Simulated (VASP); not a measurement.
# InBi (P4/nmm) in VASP: a series of runs

Runs on InBi. Level: PBEsol. Tasks: single point.

All numbers are computed with VASP 6.6.1; they aren't measurements. Logs are shortened: lines on timing, memory, paths and dates and some standing lists are left out, and cuts for length are marked.

## Step 1: The cell of the first run

Symmetry: P4/nmm, No. 129, tetragonal system. The conventional cell has a = 4.884 Å, b = 4.884 Å, c = 4.901 Å, α = 90.00°, β = 90.00°, γ = 90.00°. In (site symmetry -4m2) has 8 Bi at 3.13 to 3.83 Å and 4 In at 3.45 Å within 4.1 Å. Bi (site symmetry 4mm) has 8 In at 3.13 to 3.83 Å and 4 Bi at 3.59 Å within 4.1 Å.

## Step 2: Single point, PBEsol

INCAR

```
SYSTEM = InBi
PREC = Accurate
ENCUT = 520
EDIFF = 1E-6
ISMEAR = 0
SIGMA = 0.1
LREAL = .FALSE.
LASPH = .TRUE.
NELM = 80
ALGO = Fast
ISIF = 2
LWAVE = .FALSE.
LCHARG = .FALSE.
GGA = PS
NBANDS = 36
```

KPOINTS

```
regular mesh
0
G
  8 8 10
  0 0 0
```

POSCAR

```
InBi
1.0
    4.8837951221      0.0000000000      0.0000000000
    0.0000000000      4.8837951221      0.0000000000
    0.0000000000      0.0000000000      4.9007345111
In Bi
2 2
Direct
    0.0000000000      0.0000000000      0.0000000000
    0.5000000000      0.5000000000      0.0000000000
    0.0000000000      0.5000000000      0.3981441517
    0.5000000000      0.0000000000      0.6018558483
```

Potentials or basis: VASP PAW PBE potentials, release 64 (In_d, Bi_d).

The run is started by

```sh
$ cat potpaw_PBE.64/In_d/POTCAR potpaw_PBE.64/Bi_d/POTCAR > POTCAR
$ mpirun -np 1 vasp_std > vasp.out
```

OUTCAR:

```text
SYSTEM = InBi
   PREC = Accurate
   ENCUT = 520
   EDIFF = 1E-6
   ISMEAR = 0
   LREAL = .FALSE.
   LASPH = .TRUE.
   NELM = 80
   ISIF = 2
   GGA = PS

 ion  position               nearest neighbor table
   1  0.000  0.000  0.000-   3 3.13   4 3.13   3 3.13   4 3.13   2 3.45   2 3.45   2 3.45   2 3.45
                             4 3.83   4 3.83   3 3.83   3 3.83
   2  0.500  0.500  0.000-   3 3.13   4 3.13   4 3.13   3 3.13   1 3.45   1 3.45   1 3.45   1 3.45
                             4 3.83   4 3.83   3 3.83   3 3.83
   3  0.000  0.500  0.398-   1 3.13   2 3.13   1 3.13   2 3.13   4 3.59   4 3.59   4 3.59   4 3.59
                             2 3.83   1 3.83   2 3.83   1 3.83
   4  0.500  0.000  0.602-   1 3.13   2 3.13   2 3.13   1 3.13   3 3.59   3 3.59   3 3.59   3 3.59
                             1 3.83   2 3.83   1 3.83   2 3.83

  LATTYP: Found a simple tetragonal cell.
 ALAT       =     4.8837951221
 C/A-ratio  =     1.0034684889

  Lattice vectors:

 A1 = (   4.8837951221,   0.0000000000,   0.0000000000)
 A2 = (   0.0000000000,   4.8837951221,   0.0000000000)
 A3 = (   0.0000000000,   0.0000000000,   4.9007345111)

Analysis of symmetry for initial positions (statically):
=====================================================================
 Subroutine PRICEL returns:
 Original cell was already a primitive cell.

 Routine SETGRP: Setting up the symmetry group for a
 simple tetragonal supercell.

 Subroutine GETGRP returns: Found 16 space group operations
 (whereof  8 operations were pure point group operations)
 out of a pool of 16 trial point group operations.

The static configuration has the point symmetry D_2d.
 The point group associated with its full space group is D_4h.

Analysis of symmetry for dynamics (positions and initial velocities):
=====================================================================
 Subroutine PRICEL returns:
 Original cell was already a primitive cell.

 Routine SETGRP: Setting up the symmetry group for a
 simple tetragonal supercell.

 Subroutine GETGRP returns: Found 16 space group operations
 (whereof  8 operations were pure point group operations)
 out of a pool of 16 trial point group operations.

The dynamic configuration has the point symmetry D_2d.
 The point group associated with its full space group is D_4h.

 Subroutine INISYM returns: Found 16 space group operations
 (whereof  8 operations are pure point group operations),
 and found     1 'primitive' translations

----------------------------------------------------------------------------------------

                                     Primitive cell

[... 98 lines left out ...]
   IBRION =     -1    ionic relax: 0-MD 1-quasi-New 2-CG
   NFREE  =      0    steps in history (QN), initial steepest desc. (CG)
   ISIF   =      2    stress and relaxation
   ISYM   =      2    0-nonsym 1-usesym 2-fastsym
   POTIM  = 0.5000    time-step for ionic-motion
   TEBEG  =    0.0;   TEEND  =   0.0 temperature during run
   PSTRESS=    0.0 pullay stress
   NELECT =      56.0000    total number of electrons
   NUPDOWN=      -1.0000    fix difference up-down
   EMIN   =  10.00;   EMAX   =-10.00  energy-range for DOS
   EFERMI =   0.00;   METHOD = LEGACY
   ISMEAR =     0;   SIGMA  =   0.10  broadening in eV -4-tet -1-fermi 0-gaus
   EFERMI_NEDOS =   21; number of points for ismear=-14 and -15
   IALGO  =     68    algorithm
   IMIX   =      4    mixing-type and parameters
     AMIX     =   0.40;   BMIX     =  1.00
     AMIX_MAG =   1.60;   BMIX_MAG =  1.00
  volume/ion in A,a.u.               =      29.22       197.20
  Fermi-wavevector in a.u.,A,eV,Ry     =   1.280989  2.420719 22.326256  1.640933
  Thomas-Fermi vector in A             =   2.413385
   LORBIT       =      0    0 simple, 1 ext, 2 COOP (PROOUT), +10 PAW based schemes
   GGA     = PS    functional components
   LHFCALC =     F    Hartree Fock is set to
   AEXX    =    0.0000 exact exchange contribution
   IVDW    =     0    specifies the selected vdW correction
   LEPSILON=     F    determine dielectric tensor
   LRPA    =     F    only Hartree local field effects (RPA)
 non-spin polarized calculation
 RMM-DIIS sequential band-by-band and
 Gauss-broadening in eV      SIGMA  =   0.10
  energy-cutoff  :      520.00
  volume of cell :      116.89
 maximum number of plane-waves:      3178
   NGX = 19   NGY = 19   NGZ = 19

 number of electron      55.9999982 magnetization

 Free energy of the ion-electron system (eV)
  ---------------------------------------------------
  ext. energy  EPLUGINS =         0.00000000
  ---------------------------------------------------
  free energy    TOTEN  =       -14.62992853 eV

  energy without entropy =      -14.62572014  energy(sigma->0) =      -14.62782434

 E-fermi :   7.1972     XC(G=0): -10.2695

 val. band max:        7.1482843085   @ k =   0.2500   0.0000   0.0000
 cond. band min:       7.2077606770   @ k =   0.1250   0.0000   0.3000
 fundamental gap:      0.0594763685
 Fermi energy:         7.1971889583

 k-point     1 :       0.0000    0.0000    0.0000
  band No.  band energies     occupation
      1     -15.4634      2.00000
      2     -15.4377      2.00000
      3     -15.3942      2.00000
      4     -15.3942      2.00000
      5     -15.3930      2.00000
      6     -15.3925      2.00000
[... 925 lines left out ...]
     35      12.4727      0.00000
     36      12.4727      0.00000

 [... further k-points ...]

------------------------ aborting loop because EDIFF is reached ----------------------------------------

  FORCE on cell =-STRESS in cart. coord.  units (eV):
  Direction    XX          YY          ZZ          XY          YZ          ZX
  --------------------------------------------------------------------------------------
  -------------------------------------------------------------------------------------
  Total        0.0008979      0.0008979      0.0188950      0.0000000      0.0000000      0.0000000
  in kB        0.0123074      0.0123074      0.2589889      0.0000000      0.0000000      0.0000000
  external PRESSURE =       0.0945346 kB  Pullay stress =       0.0000000 kB

 VOLUME and BASIS-vectors are now :
 -----------------------------------------------------------------------------
  energy-cutoff  :      520.00
  volume of cell :      116.89
      direct lattice vectors                 reciprocal lattice vectors
     4.883795122  0.000000000  0.000000000     0.204758794  0.000000000  0.000000000
     0.000000000  4.883795122  0.000000000     0.000000000  0.204758794  0.000000000
     0.000000000  0.000000000  4.900734511     0.000000000  0.000000000  0.204051045

 POSITION                                       TOTAL-FORCE (eV/Angst)
 -----------------------------------------------------------------------------------
      0.00000      0.00000      0.00000         0.000000     -0.000000      0.000000
      2.44190      2.44190      0.00000         0.000000      0.000000      0.000000
      0.00000      2.44190      1.95120         0.000000     -0.000000      0.002954
      2.44190      0.00000      2.94954        -0.000000     -0.000000     -0.002954
 -----------------------------------------------------------------------------------
    total drift:                                0.000000      0.000000      0.000000

  FREE ENERGIE OF THE ION-ELECTRON SYSTEM (eV)
  ---------------------------------------------------
  free  energy   TOTEN  =       -14.6299285309 eV

  energy  without entropy=      -14.6257201413  energy(sigma->0) =      -14.62782434
```

Wall time 2.2 min (1 thread of Intel Xeon 6975P-C (Granite Rapids), shared host); peak memory 0.42 GiB.

Results:

```yaml
Free_energy: -14.6299 eV
Pressure: 0.0 GPa
Band_gap_on_the_k_mesh: zero (bands 28 and 29 overlap by 1.70 eV)
```

Forces in eV/Å, atoms in the order of the input:
```
In   0.000  0.000  0.000
In   0.000  0.000  0.000
Bi   0.000  0.000  0.003
Bi   0.000  0.000 -0.003
```

Levels at points of the mesh, in eV from the Fermi level:
| k point | band 25 | band 26 | band 27 | band 28 | band 29 | band 30 | band 31 | band 32 |
| --- | --- | --- | --- | --- | --- | --- | --- | --- |
| (0.00, 0.00, 0.00) | -3.41 | -2.63 | -2.36 | 0.73 | 1.23 | 1.23 | 2.97 | 2.97 |
| (0.50, 0.00, 0.00) | -2.06 | -2.06 | -1.67 | -1.67 | 1.15 | 1.15 | 2.89 | 2.89 |
| (0.50, 0.50, 0.00) | -1.26 | -1.26 | 0.12 | 0.12 | 0.36 | 0.36 | 0.53 | 0.53 |
| (0.00, 0.00, 0.50) | -2.01 | -2.01 | -1.18 | -1.18 | -0.97 | 0.98 | 2.65 | 3.63 |
| (0.50, 0.00, 0.50) | -1.25 | -1.25 | -0.86 | -0.86 | 0.03 | 0.03 | 1.85 | 1.85 |
| (0.50, 0.50, 0.50) | -4.33 | -4.33 | -3.82 | -3.82 | 4.39 | 4.39 | 5.63 | 5.63 |

Caveat: the PAW data sets were made with another functional, which shifts forces and pressure a little; spin-orbit coupling is left out, which moves the levels of the heavy elements.

## Step 3: Single point, PBEsol

This run uses another cell than the first one, of 29.75 Å³/atom.

INCAR

```
SYSTEM = InBi
ALGO = Fast ; EDIFF = 1E-7
ENCUT = 520 ; GGA = PS
ISIF = 2 ; ISMEAR = 0
LASPH = .True. ; LCHARG = .False.
LREAL = .False. ; LWAVE = .False.
NBANDS = 36 ; NELM = 60
PREC = Accurate ; SIGMA = 0.1
```

KPOINTS

```
k-points
0
Gamma
  8 8 10
  0 0 0
```

POSCAR

```
InBi
1.0
    4.9589000000      0.0000000000      0.0000000000
    0.0000000000      4.9589000000      0.0000000000
    0.0000000000      0.0000000000      4.8396000000
In Bi
2 2
Direct
    0.0000000000      0.0000000000      0.0000000000
    0.5000000000      0.5000000000      0.0000000000
    0.0000000000      0.5000000000      0.3973564158
    0.5000000000      0.0000000000      0.6026435842
```

Potentials or basis: VASP PAW PBE potentials, release 64 (In_d, Bi_d).

The run is started by

```sh
$ cat potpaw_PBE.64/In_d/POTCAR potpaw_PBE.64/Bi_d/POTCAR > POTCAR
$ mpirun -np 1 vasp_std > vasp.out
```

Run time: 3.2 min. Hardware: 1 thread of Intel Xeon 6975P-C (Granite Rapids), shared host; peak memory 0.45 GiB.

Results (log left out):

* Free energy: -14.6194 eV
* Pressure: -0.9 GPa
* Largest force: 0.012 eV/Å
* Band gap on the k mesh: zero (bands 28 and 29 overlap by 1.72 eV)

Forces in eV/Å, atoms in the order of the input:
```
In   0.000  0.000  0.000
In   0.000  0.000  0.000
Bi   0.000  0.000  0.012
Bi   0.000  0.000 -0.012
```

Stress tensor (GPa, compression positive):
```
-1.16  0.00  0.00
 0.00 -1.16  0.00
 0.00  0.00 -0.42
```

Levels at points of the mesh, in eV from the Fermi level:
| k point | band 26 | band 27 | band 28 | band 29 | band 30 | band 31 |
| --- | --- | --- | --- | --- | --- | --- |
| (0.00, 0.00, 0.00) | -2.73 | -2.13 | 0.75 | 1.12 | 1.12 | 3.19 |
| (0.50, 0.00, 0.00) | -1.81 | -1.68 | -1.68 | 1.28 | 1.28 | 2.82 |
| (0.50, 0.50, 0.00) | -1.05 | 0.27 | 0.27 | 0.60 | 0.60 | 0.70 |
| (0.00, 0.00, 0.50) | -1.91 | -1.13 | -1.13 | -0.98 | 0.97 | 2.72 |
| (0.50, 0.00, 0.50) | -1.25 | -0.84 | -0.84 | -0.03 | -0.03 | 1.86 |
| (0.50, 0.50, 0.50) | -4.17 | -3.69 | -3.69 | 4.21 | 4.21 | 5.78 |

Caveat: the PAW data sets were made with another functional, which shifts forces and pressure a little; spin-orbit coupling is left out, which moves the levels of the heavy elements.

The gap in the log of VASP goes by the Fermi energy; the results here count the filled bands.